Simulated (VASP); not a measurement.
# How plane-wave cutoff and PAW data sets change a VASP run on Co2Si, part 2 of 4

Aim: find what the plane-wave cutoff and PAW data sets change for Co2Si, and what they cost. The series runs use LDA. The start is a cell from a database of measured crystal structures.

VASP 6.6.1, plane waves and PAW; the level of theory is named at each step.

Still holding for the runs below: The k-mesh is coarse for a metal.

So far. Step 2 (Plane-wave cutoff: ENCUT = 160): The series starts at -6.2873 eV an atom and -307.00 GPa, after 16 cycles in 23 s.

## 3. Plane-wave cutoff: ENCUT = 200

Level of this step: LDA, spin-polarised from a ferromagnetic start; plane waves and PAW (Co, Si) (VASP).

File INCAR:

```
SYSTEM = Co2Si
PREC = Accurate
ENCUT = 200
EDIFF = 1E-06
NELM = 100
ISMEAR = -1
SIGMA = 0.05
LREAL = .FALSE.
ALGO = Normal
GGA = CA
NBANDS = 72
ISPIN = 2
MAGMOM = 2 2 2 2 2 2 2 2 0 0 0 0
LASPH = .TRUE.
LMAXMIX = 4
LORBIT = 11
LWAVE = .FALSE.
LCHARG = .FALSE.
KPAR = 8
ISIF = 2
```

File POSCAR:

```
Co2Si
1.0
    4.9180000000      0.0000000000      0.0000000000
    0.0000000000      3.7380000000      0.0000000000
    0.0000000000      0.0000000000      7.1090000000
Co Si
8 4
Direct
    0.9620000000      0.7500000000      0.2180000000
    0.0380000000      0.2500000000      0.7820000000
    0.5380000000      0.2500000000      0.7180000000
    0.4620000000      0.7500000000      0.2820000000
    0.8260000000      0.7500000000      0.5620000000
    0.1740000000      0.2500000000      0.4380000000
    0.6740000000      0.2500000000      0.0620000000
    0.3260000000      0.7500000000      0.9380000000
    0.2980000000      0.7500000000      0.6110000000
    0.7020000000      0.2500000000      0.3890000000
    0.2020000000      0.2500000000      0.1110000000
    0.7980000000      0.7500000000      0.8890000000
```

File KPOINTS:

```
Automatic mesh
0
Gamma
5 6 3
0 0 0
```

Potentials, in the order of the species: Co and Si (PBE family, release 64).

The run is started by

```
$ mpirun -np 8 vasp_std
```

What it wrote:

```text
[banner, memory and clock lines left out]
running    8 mpi-ranks, on    1 nodes
[...]
[... a notice as in an earlier step ...]

 [... a notice as in an earlier step ...]

 LDA part: xc-table for (Slater(with rela. corr.)+CA(PZ))
 , standard interpolation
 POSCAR, INCAR and KPOINTS ok, starting setup
[...]
entering main loop
       N       E                     dE             d eps       ncg     rms          rms(c)
DAV:   1     0.298348492939E+03    0.29835E+03   -0.19090E+04  6920   0.626E+02
DAV:   2    -0.841720634745E+02   -0.38252E+03   -0.34489E+03  7088   0.191E+02
DAV:   3    -0.107164377575E+03   -0.22992E+02   -0.21774E+02  7736   0.532E+01
DAV:   4    -0.107503336990E+03   -0.33896E+00   -0.33815E+00  7704   0.673E+00
[...]
DAV:  13    -0.924561232847E+02    0.11165E-03   -0.50974E-04  7672   0.158E-01    0.116E-01
DAV:  14    -0.924561110501E+02    0.12235E-04   -0.70611E-05  8520   0.521E-02    0.383E-02
DAV:  15    -0.924561109580E+02    0.92134E-07   -0.80268E-06  7424   0.161E-02
   1 F= -.92456111E+02 E0= -.92407437E+02  d E =-.973475E-01  mag=     1.9144
```

Wall time 30 s (8 MPI ranks of AMD EPYC 7R43, shared host); peak memory 1.4 GiB.

From OUTCAR (step 3):

```text
  Total      -71.6523296    -73.1947271    -71.3338039     -0.0000000      0.0000000      0.0000000
  in kB     -878.4247455   -897.3338324   -874.5197671     -0.0000000      0.0000000      0.0000000
  external PRESSURE =    -883.4261150 kB  Pullay stress =       0.0000000 kB

 POSITION                                       TOTAL-FORCE (eV/Angst)
 -----------------------------------------------------------------------------------
      4.73112      2.80350      1.54976        -0.108676      0.000000     -0.124872
      0.18688      0.93450      5.55924         0.108676     -0.000000      0.124872
      2.64588      0.93450      5.10426         0.108676      0.000000     -0.124872
      2.27212      2.80350      2.00474        -0.108676     -0.000000      0.124872
      4.06227      2.80350      3.99526        -0.015008     -0.000000      0.022264
      0.85573      0.93450      3.11374         0.015008     -0.000000     -0.022264
      3.31473      0.93450      0.44076         0.015008      0.000000      0.022264
      1.60327      2.80350      6.66824        -0.015008     -0.000000     -0.022264
      1.46556      2.80350      4.34360        -0.200896     -0.000000     -0.216502
      3.45244      0.93450      2.76540         0.200896      0.000000      0.216502
      0.99344      0.93450      0.78910         0.200896      0.000000     -0.216502
      3.92456      2.80350      6.31990        -0.200896      0.000000      0.216502
 -----------------------------------------------------------------------------------
    total drift:                                0.000000      0.000000     -0.000000

  FREE ENERGIE OF THE ION-ELECTRON SYSTEM (eV)
  ---------------------------------------------------
  free  energy   TOTEN  =       -92.4561109580 eV

  energy  without entropy=      -92.3587635061  energy(sigma->0) =      -92.40743723

 magnetization (x)
# of ion       s       p       d       tot
------------------------------------------
    1       -0.000  -0.003   0.320   0.317
    2       -0.000  -0.003   0.320   0.317
    3       -0.000  -0.003   0.320   0.317
    4       -0.000  -0.003   0.320   0.317
    5       -0.002  -0.005   0.204   0.197
    6       -0.002  -0.005   0.204   0.197
    7       -0.002  -0.005   0.204   0.197
    8       -0.002  -0.005   0.204   0.197
    9       -0.002  -0.010   0.000  -0.012
   10       -0.002  -0.010   0.000  -0.012
   11       -0.002  -0.010   0.000  -0.012
   12       -0.002  -0.010   0.000  -0.012
--------------------------------------------------
tot         -0.017  -0.074   2.099   2.008

[... 1 part as in an earlier step ...]

[... 2 further parts left out ...]
[key lines of the parts left out:]
E-fermi :  10.6825
```

The magnetic state follows from one typed start and may not be the lowest.

Against the run before the energy moves by -1413.31 meV an atom and the pressure by +218.66 GPa, after 15 cycles in 30 s.

## 4. Plane-wave cutoff: ENCUT = 240

INCAR: that of step 3 with these lines changed.

```diff
@@ -2,3 +2,3 @@
 PREC = Accurate
-ENCUT = 200
+ENCUT = 240
 EDIFF = 1E-06
```

POSCAR is that of step 3.

KPOINTS is that of step 3.

The run is started by

```
$ mpirun -np 8 vasp_std
```

What it wrote:

```text
[... set-up lines as in an earlier step ...]
 entering main loop
       N       E                     dE             d eps       ncg     rms          rms(c)
DAV:   1     0.394084900200E+03    0.39408E+03   -0.21055E+04  6912   0.773E+02
DAV:   2    -0.721903127833E+02   -0.46628E+03   -0.42430E+03  6960   0.227E+02
DAV:   3    -0.106486533124E+03   -0.34296E+02   -0.31608E+02  7656   0.720E+01
DAV:   4    -0.107277104020E+03   -0.79057E+00   -0.78723E+00  7776   0.113E+01
[...]
DAV:  16    -0.950496246756E+02   -0.43083E-05   -0.82634E-06  7344   0.162E-02    0.133E-02
DAV:  17    -0.950496261539E+02   -0.14783E-05   -0.10681E-06  4136   0.687E-03    0.825E-03
DAV:  18    -0.950496265529E+02   -0.39899E-06   -0.43580E-07  4072   0.403E-03
   1 F= -.95049627E+02 E0= -.95000129E+02  d E =-.989946E-01  mag=     1.7552
```

The job ended after 44 s (8 MPI ranks; peak memory 1.6 GiB; 5.2 min of CPU time).

From OUTCAR (step 4):

```text
  Total      -24.7714616    -25.6639467    -24.5779372      0.0000000      0.0000000      0.0000000
  in kB     -303.6867748   -314.6282327   -301.3142541      0.0000000      0.0000000      0.0000000
  external PRESSURE =    -306.5430872 kB  Pullay stress =       0.0000000 kB

 POSITION                                       TOTAL-FORCE (eV/Angst)
 -----------------------------------------------------------------------------------
      4.73112      2.80350      1.54976         0.044593     -0.000000     -0.090391
      0.18688      0.93450      5.55924        -0.044593      0.000000      0.090391
      2.64588      0.93450      5.10426        -0.044593      0.000000     -0.090391
      2.27212      2.80350      2.00474         0.044593     -0.000000      0.090391
      4.06227      2.80350      3.99526         0.035544     -0.000000     -0.012423
      0.85573      0.93450      3.11374        -0.035544      0.000000      0.012423
      3.31473      0.93450      0.44076        -0.035544      0.000000     -0.012423
      1.60327      2.80350      6.66824         0.035544      0.000000      0.012423
      1.46556      2.80350      4.34360        -0.163438     -0.000000     -0.213182
      3.45244      0.93450      2.76540         0.163438     -0.000000      0.213182
      0.99344      0.93450      0.78910         0.163438     -0.000000     -0.213182
      3.92456      2.80350      6.31990        -0.163438      0.000000      0.213182
 -----------------------------------------------------------------------------------
    total drift:                                0.000000     -0.000000     -0.000000

  FREE ENERGIE OF THE ION-ELECTRON SYSTEM (eV)
  ---------------------------------------------------
  free  energy   TOTEN  =       -95.0496265529 eV

  energy  without entropy=      -94.9506319580  energy(sigma->0) =      -95.00012926

 magnetization (x)
# of ion       s       p       d       tot
------------------------------------------
    1       -0.000  -0.003   0.297   0.294
    2       -0.000  -0.003   0.297   0.294
    3       -0.000  -0.003   0.297   0.294
    4       -0.000  -0.003   0.297   0.294
    5       -0.002  -0.005   0.182   0.176
    6       -0.002  -0.005   0.182   0.176
    7       -0.002  -0.005   0.182   0.176
    8       -0.002  -0.005   0.182   0.176
    9       -0.002  -0.009   0.000  -0.011
   10       -0.002  -0.009   0.000  -0.011
   11       -0.002  -0.009   0.000  -0.011
   12       -0.002  -0.009   0.000  -0.011
--------------------------------------------------
tot         -0.017  -0.069   1.918   1.832

[... 1 part as in an earlier step ...]

[... 2 further parts left out ...]
[key lines of the parts left out:]
E-fermi :  10.8616
```

Against the run before the energy moves by -216.06 meV an atom and the pressure by +57.69 GPa, after 18 cycles in 44 s.

## 5. Plane-wave cutoff: ENCUT = 270

INCAR: that of step 4 with these lines changed.

```diff
@@ -2,3 +2,3 @@
 PREC = Accurate
-ENCUT = 240
+ENCUT = 270
 EDIFF = 1E-06
```

POSCAR is that of step 4.

KPOINTS is that of step 4.

The run is started by

```
$ mpirun -np 8 vasp_std
```

What it wrote:

```text
[... set-up lines as in an earlier step ...]
 entering main loop
       N       E                     dE             d eps       ncg     rms          rms(c)
DAV:   1     0.453442210575E+03    0.45344E+03   -0.22555E+04  6912   0.875E+02
DAV:   2    -0.641501650976E+02   -0.51759E+03   -0.47369E+03  6912   0.250E+02
DAV:   3    -0.106052487579E+03   -0.41902E+02   -0.37921E+02  7520   0.842E+01
DAV:   4    -0.107195171654E+03   -0.11427E+01   -0.11362E+01  7864   0.145E+01
[...]
DAV:  16    -0.953776258645E+02   -0.41330E-05   -0.16421E-05  7680   0.217E-02    0.147E-02
DAV:  17    -0.953776272684E+02   -0.14039E-05   -0.18169E-06  4448   0.933E-03    0.100E-02
DAV:  18    -0.953776276026E+02   -0.33426E-06   -0.58919E-07  4080   0.526E-03
   1 F= -.95377628E+02 E0= -.95328133E+02  d E =-.989894E-01  mag=     1.7514
```

Run time: 44 s. Hardware: 8 MPI ranks; peak memory 1.8 GiB; 5.2 min of CPU time.

OUTCAR, selected parts (step 5):

```text
  Total      -16.4803586    -17.4563622    -16.1655930      0.0000000      0.0000000      0.0000000
  in kB     -202.0416485   -214.0070061   -198.1827665      0.0000000      0.0000000      0.0000000
  external PRESSURE =    -204.7438070 kB  Pullay stress =       0.0000000 kB

 POSITION                                       TOTAL-FORCE (eV/Angst)
 -----------------------------------------------------------------------------------
      4.73112      2.80350      1.54976         0.008591     -0.000000     -0.086559
      0.18688      0.93450      5.55924        -0.008591      0.000000      0.086559
      2.64588      0.93450      5.10426        -0.008591     -0.000000     -0.086559
      2.27212      2.80350      2.00474         0.008591      0.000000      0.086559
      4.06227      2.80350      3.99526         0.023800      0.000000      0.000133
      0.85573      0.93450      3.11374        -0.023800      0.000000     -0.000133
      3.31473      0.93450      0.44076        -0.023800     -0.000000      0.000133
      1.60327      2.80350      6.66824         0.023800     -0.000000     -0.000133
      1.46556      2.80350      4.34360        -0.154275      0.000000     -0.213727
      3.45244      0.93450      2.76540         0.154275      0.000000      0.213727
      0.99344      0.93450      0.78910         0.154275      0.000000     -0.213727
      3.92456      2.80350      6.31990        -0.154275      0.000000      0.213727
 -----------------------------------------------------------------------------------
    total drift:                                0.000000     -0.000000     -0.000000

  FREE ENERGIE OF THE ION-ELECTRON SYSTEM (eV)
  ---------------------------------------------------
  free  energy   TOTEN  =       -95.3776276026 eV

  energy  without entropy=      -95.2786382336  energy(sigma->0) =      -95.32813292

 magnetization (x)
# of ion       s       p       d       tot
------------------------------------------
    1       -0.000  -0.003   0.296   0.293
    2       -0.000  -0.003   0.296   0.293
    3       -0.000  -0.003   0.296   0.293
    4       -0.000  -0.003   0.296   0.293
    5       -0.002  -0.005   0.181   0.174
    6       -0.002  -0.005   0.181   0.174
    7       -0.002  -0.005   0.181   0.174
    8       -0.002  -0.005   0.181   0.174
    9       -0.002  -0.009   0.000  -0.011
   10       -0.002  -0.009   0.000  -0.011
   11       -0.002  -0.009   0.000  -0.011
   12       -0.002  -0.009   0.000  -0.011
--------------------------------------------------
tot         -0.017  -0.068   1.908   1.823

[... 1 part as in an earlier step ...]

[... 2 further parts left out ...]
[key lines of the parts left out:]
E-fermi :  10.8948
```

Against the run before the energy moves by -27.33 meV an atom and the pressure by +10.18 GPa, after 18 cycles in 44 s.

## 6. Plane-wave cutoff: ENCUT = 310

INCAR: that of step 5 with these lines changed.

```diff
@@ -2,3 +2,3 @@
 PREC = Accurate
-ENCUT = 270
+ENCUT = 310
 EDIFF = 1E-06
```

POSCAR is that of step 5.

KPOINTS is that of step 5.

The run is started by

```
$ mpirun -np 8 vasp_std
```

What it wrote:

```text
[... set-up lines as in an earlier step ...]
 entering main loop
       N       E                     dE             d eps       ncg     rms          rms(c)
DAV:   1     0.508605694618E+03    0.50861E+03   -0.24644E+04  6912   0.100E+03
DAV:   2    -0.562611067195E+02   -0.56487E+03   -0.52045E+03  6920   0.272E+02
DAV:   3    -0.105678161315E+03   -0.49417E+02   -0.43859E+02  7472   0.961E+01
DAV:   4    -0.107233336402E+03   -0.15552E+01   -0.15435E+01  7984   0.182E+01
[...]
DAV:  15    -0.954680819032E+02    0.13578E-05   -0.81192E-05  8952   0.737E-02    0.385E-02
DAV:  16    -0.954680867761E+02   -0.48729E-05   -0.25526E-05  8080   0.278E-02    0.174E-02
DAV:  17    -0.954680877319E+02   -0.95577E-06   -0.38700E-06  6216   0.144E-02
   1 F= -.95468088E+02 E0= -.95418702E+02  d E =-.987719E-01  mag=     1.7652
```

The job ended after 53 s (8 MPI ranks; peak memory 2 GiB).

From OUTCAR (step 6):

```text
  Total      -14.8259387    -15.7710719    -14.4861008     -0.0000000      0.0000000      0.0000000
  in kB     -181.7592184   -193.3461193   -177.5929619     -0.0000000      0.0000000      0.0000000
  external PRESSURE =    -184.2327665 kB  Pullay stress =       0.0000000 kB

 POSITION                                       TOTAL-FORCE (eV/Angst)
 -----------------------------------------------------------------------------------
      4.73112      2.80350      1.54976         0.008562      0.000000     -0.092384
      0.18688      0.93450      5.55924        -0.008562      0.000000      0.092384
      2.64588      0.93450      5.10426        -0.008562     -0.000000     -0.092384
      2.27212      2.80350      2.00474         0.008562      0.000000      0.092384
      4.06227      2.80350      3.99526         0.024695      0.000000     -0.000000
      0.85573      0.93450      3.11374        -0.024695     -0.000000      0.000000
      3.31473      0.93450      0.44076        -0.024695     -0.000000     -0.000000
      1.60327      2.80350      6.66824         0.024695     -0.000000      0.000000
      1.46556      2.80350      4.34360        -0.153213      0.000000     -0.213642
      3.45244      0.93450      2.76540         0.153213      0.000000      0.213642
      0.99344      0.93450      0.78910         0.153213     -0.000000     -0.213642
      3.92456      2.80350      6.31990        -0.153213      0.000000      0.213642
 -----------------------------------------------------------------------------------
    total drift:                                0.000000     -0.000000     -0.000000

  FREE ENERGIE OF THE ION-ELECTRON SYSTEM (eV)
  ---------------------------------------------------
  free  energy   TOTEN  =       -95.4680877319 eV

  energy  without entropy=      -95.3693158076  energy(sigma->0) =      -95.41870177

 magnetization (x)
# of ion       s       p       d       tot
------------------------------------------
    1       -0.000  -0.003   0.297   0.294
    2       -0.000  -0.003   0.297   0.294
    3       -0.000  -0.003   0.297   0.294
    4       -0.000  -0.003   0.297   0.294
    5       -0.002  -0.005   0.182   0.175
    6       -0.002  -0.005   0.182   0.175
    7       -0.002  -0.005   0.182   0.175
    8       -0.002  -0.005   0.182   0.175
    9       -0.002  -0.009   0.000  -0.011
   10       -0.002  -0.009   0.000  -0.011
   11       -0.002  -0.009   0.000  -0.011
   12       -0.002  -0.009   0.000  -0.011
--------------------------------------------------
tot         -0.017  -0.069   1.918   1.832

[... 1 part as in an earlier step ...]

[... 2 further parts left out ...]
[key lines of the parts left out:]
E-fermi :  10.8998
```

Against the run before the energy moves by -7.55 meV an atom and the pressure by +2.05 GPa, after 17 cycles in 53 s.

## 7. Plane-wave cutoff: ENCUT = 350

INCAR: that of step 6 with these lines changed.

```diff
@@ -2,3 +2,3 @@
 PREC = Accurate
-ENCUT = 310
+ENCUT = 350
 EDIFF = 1E-06
```

POSCAR is that of step 6.

KPOINTS is that of step 6.

The run is started by

```
$ mpirun -np 8 vasp_std
```

What it wrote:

```text
[... set-up lines as in an earlier step ...]
 entering main loop
       N       E                     dE             d eps       ncg     rms          rms(c)
DAV:   1     0.553927228586E+03    0.55393E+03   -0.26669E+04  6912   0.111E+03
DAV:   2    -0.496241832368E+02   -0.60355E+03   -0.55733E+03  6920   0.289E+02
DAV:   3    -0.105341650462E+03   -0.55717E+02   -0.49058E+02  7408   0.106E+02
DAV:   4    -0.107261458272E+03   -0.19198E+01   -0.19023E+01  7976   0.208E+01
[...]
DAV:  15    -0.954553452309E+02    0.31912E-05   -0.10193E-04  8880   0.839E-02    0.408E-02
DAV:  16    -0.954553506688E+02   -0.54379E-05   -0.29442E-05  8288   0.306E-02    0.185E-02
DAV:  17    -0.954553513245E+02   -0.65567E-06   -0.47978E-06  6440   0.167E-02
   1 F= -.95455351E+02 E0= -.95405996E+02  d E =-.987111E-01  mag=     1.7672
```

Elapsed: 68 s, on 8 MPI ranks; peak memory 2.2 GiB.

From OUTCAR (step 7):

```text
  Total      -15.0189403    -15.9778300    -14.6942969      0.0000000      0.0000000      0.0000000
  in kB     -184.1253297   -195.8808779   -180.1453506      0.0000000      0.0000000      0.0000000
  external PRESSURE =    -186.7171861 kB  Pullay stress =       0.0000000 kB

 POSITION                                       TOTAL-FORCE (eV/Angst)
 -----------------------------------------------------------------------------------
      4.73112      2.80350      1.54976         0.008263      0.000000     -0.092216
      0.18688      0.93450      5.55924        -0.008263     -0.000000      0.092216
      2.64588      0.93450      5.10426        -0.008263     -0.000000     -0.092216
      2.27212      2.80350      2.00474         0.008263     -0.000000      0.092216
      4.06227      2.80350      3.99526         0.023012      0.000000      0.000940
      0.85573      0.93450      3.11374        -0.023012      0.000000     -0.000940
      3.31473      0.93450      0.44076        -0.023012      0.000000      0.000940
      1.60327      2.80350      6.66824         0.023012      0.000000     -0.000940
      1.46556      2.80350      4.34360        -0.153214      0.000000     -0.213786
      3.45244      0.93450      2.76540         0.153214      0.000000      0.213786
      0.99344      0.93450      0.78910         0.153214      0.000000     -0.213786
      3.92456      2.80350      6.31990        -0.153214      0.000000      0.213786
 -----------------------------------------------------------------------------------
    total drift:                                0.000000     -0.000000     -0.000000

  FREE ENERGIE OF THE ION-ELECTRON SYSTEM (eV)
  ---------------------------------------------------
  free  energy   TOTEN  =       -95.4553513245 eV

  energy  without entropy=      -95.3566401860  energy(sigma->0) =      -95.40599576

 magnetization (x)
# of ion       s       p       d       tot
------------------------------------------
    1       -0.000  -0.003   0.297   0.294
    2       -0.000  -0.003   0.297   0.294
    3       -0.000  -0.003   0.297   0.294
    4       -0.000  -0.003   0.297   0.294
    5       -0.002  -0.005   0.182   0.175
    6       -0.002  -0.005   0.182   0.175
    7       -0.002  -0.005   0.182   0.175
    8       -0.002  -0.005   0.182   0.175
    9       -0.002  -0.009   0.000  -0.011
   10       -0.002  -0.009   0.000  -0.011
   11       -0.002  -0.009   0.000  -0.011
   12       -0.002  -0.009   0.000  -0.011
--------------------------------------------------
tot         -0.017  -0.069   1.919   1.833

[... 1 part as in an earlier step ...]

[... 2 further parts left out ...]
[key lines of the parts left out:]
E-fermi :  10.8954
```

Against the run before the energy moves by +1.06 meV an atom and the pressure by -0.25 GPa, after 17 cycles in 68 s.

(Continued in part 3 of 4.)

[Lines on the potential files, build, host, timing and source positions are cut from VASP's logs without a mark.]

[Logs are printed without paths, hosts, clocks, repeated set-up lines and the standing remarks that a program may print on its own settings, such as how far it seeks lower states.]

[Hosts, paths, dates, database ids (printed as entryN), source tags and the programs' standing remarks are cut or masked in the printed files.]

[A measured line is paired with the nearest computed mode of its activity, which favours agreement.]

[In band tables of VASP the shares of atoms and orbitals are scaled to a sum of 1 inside the atoms' spheres.]
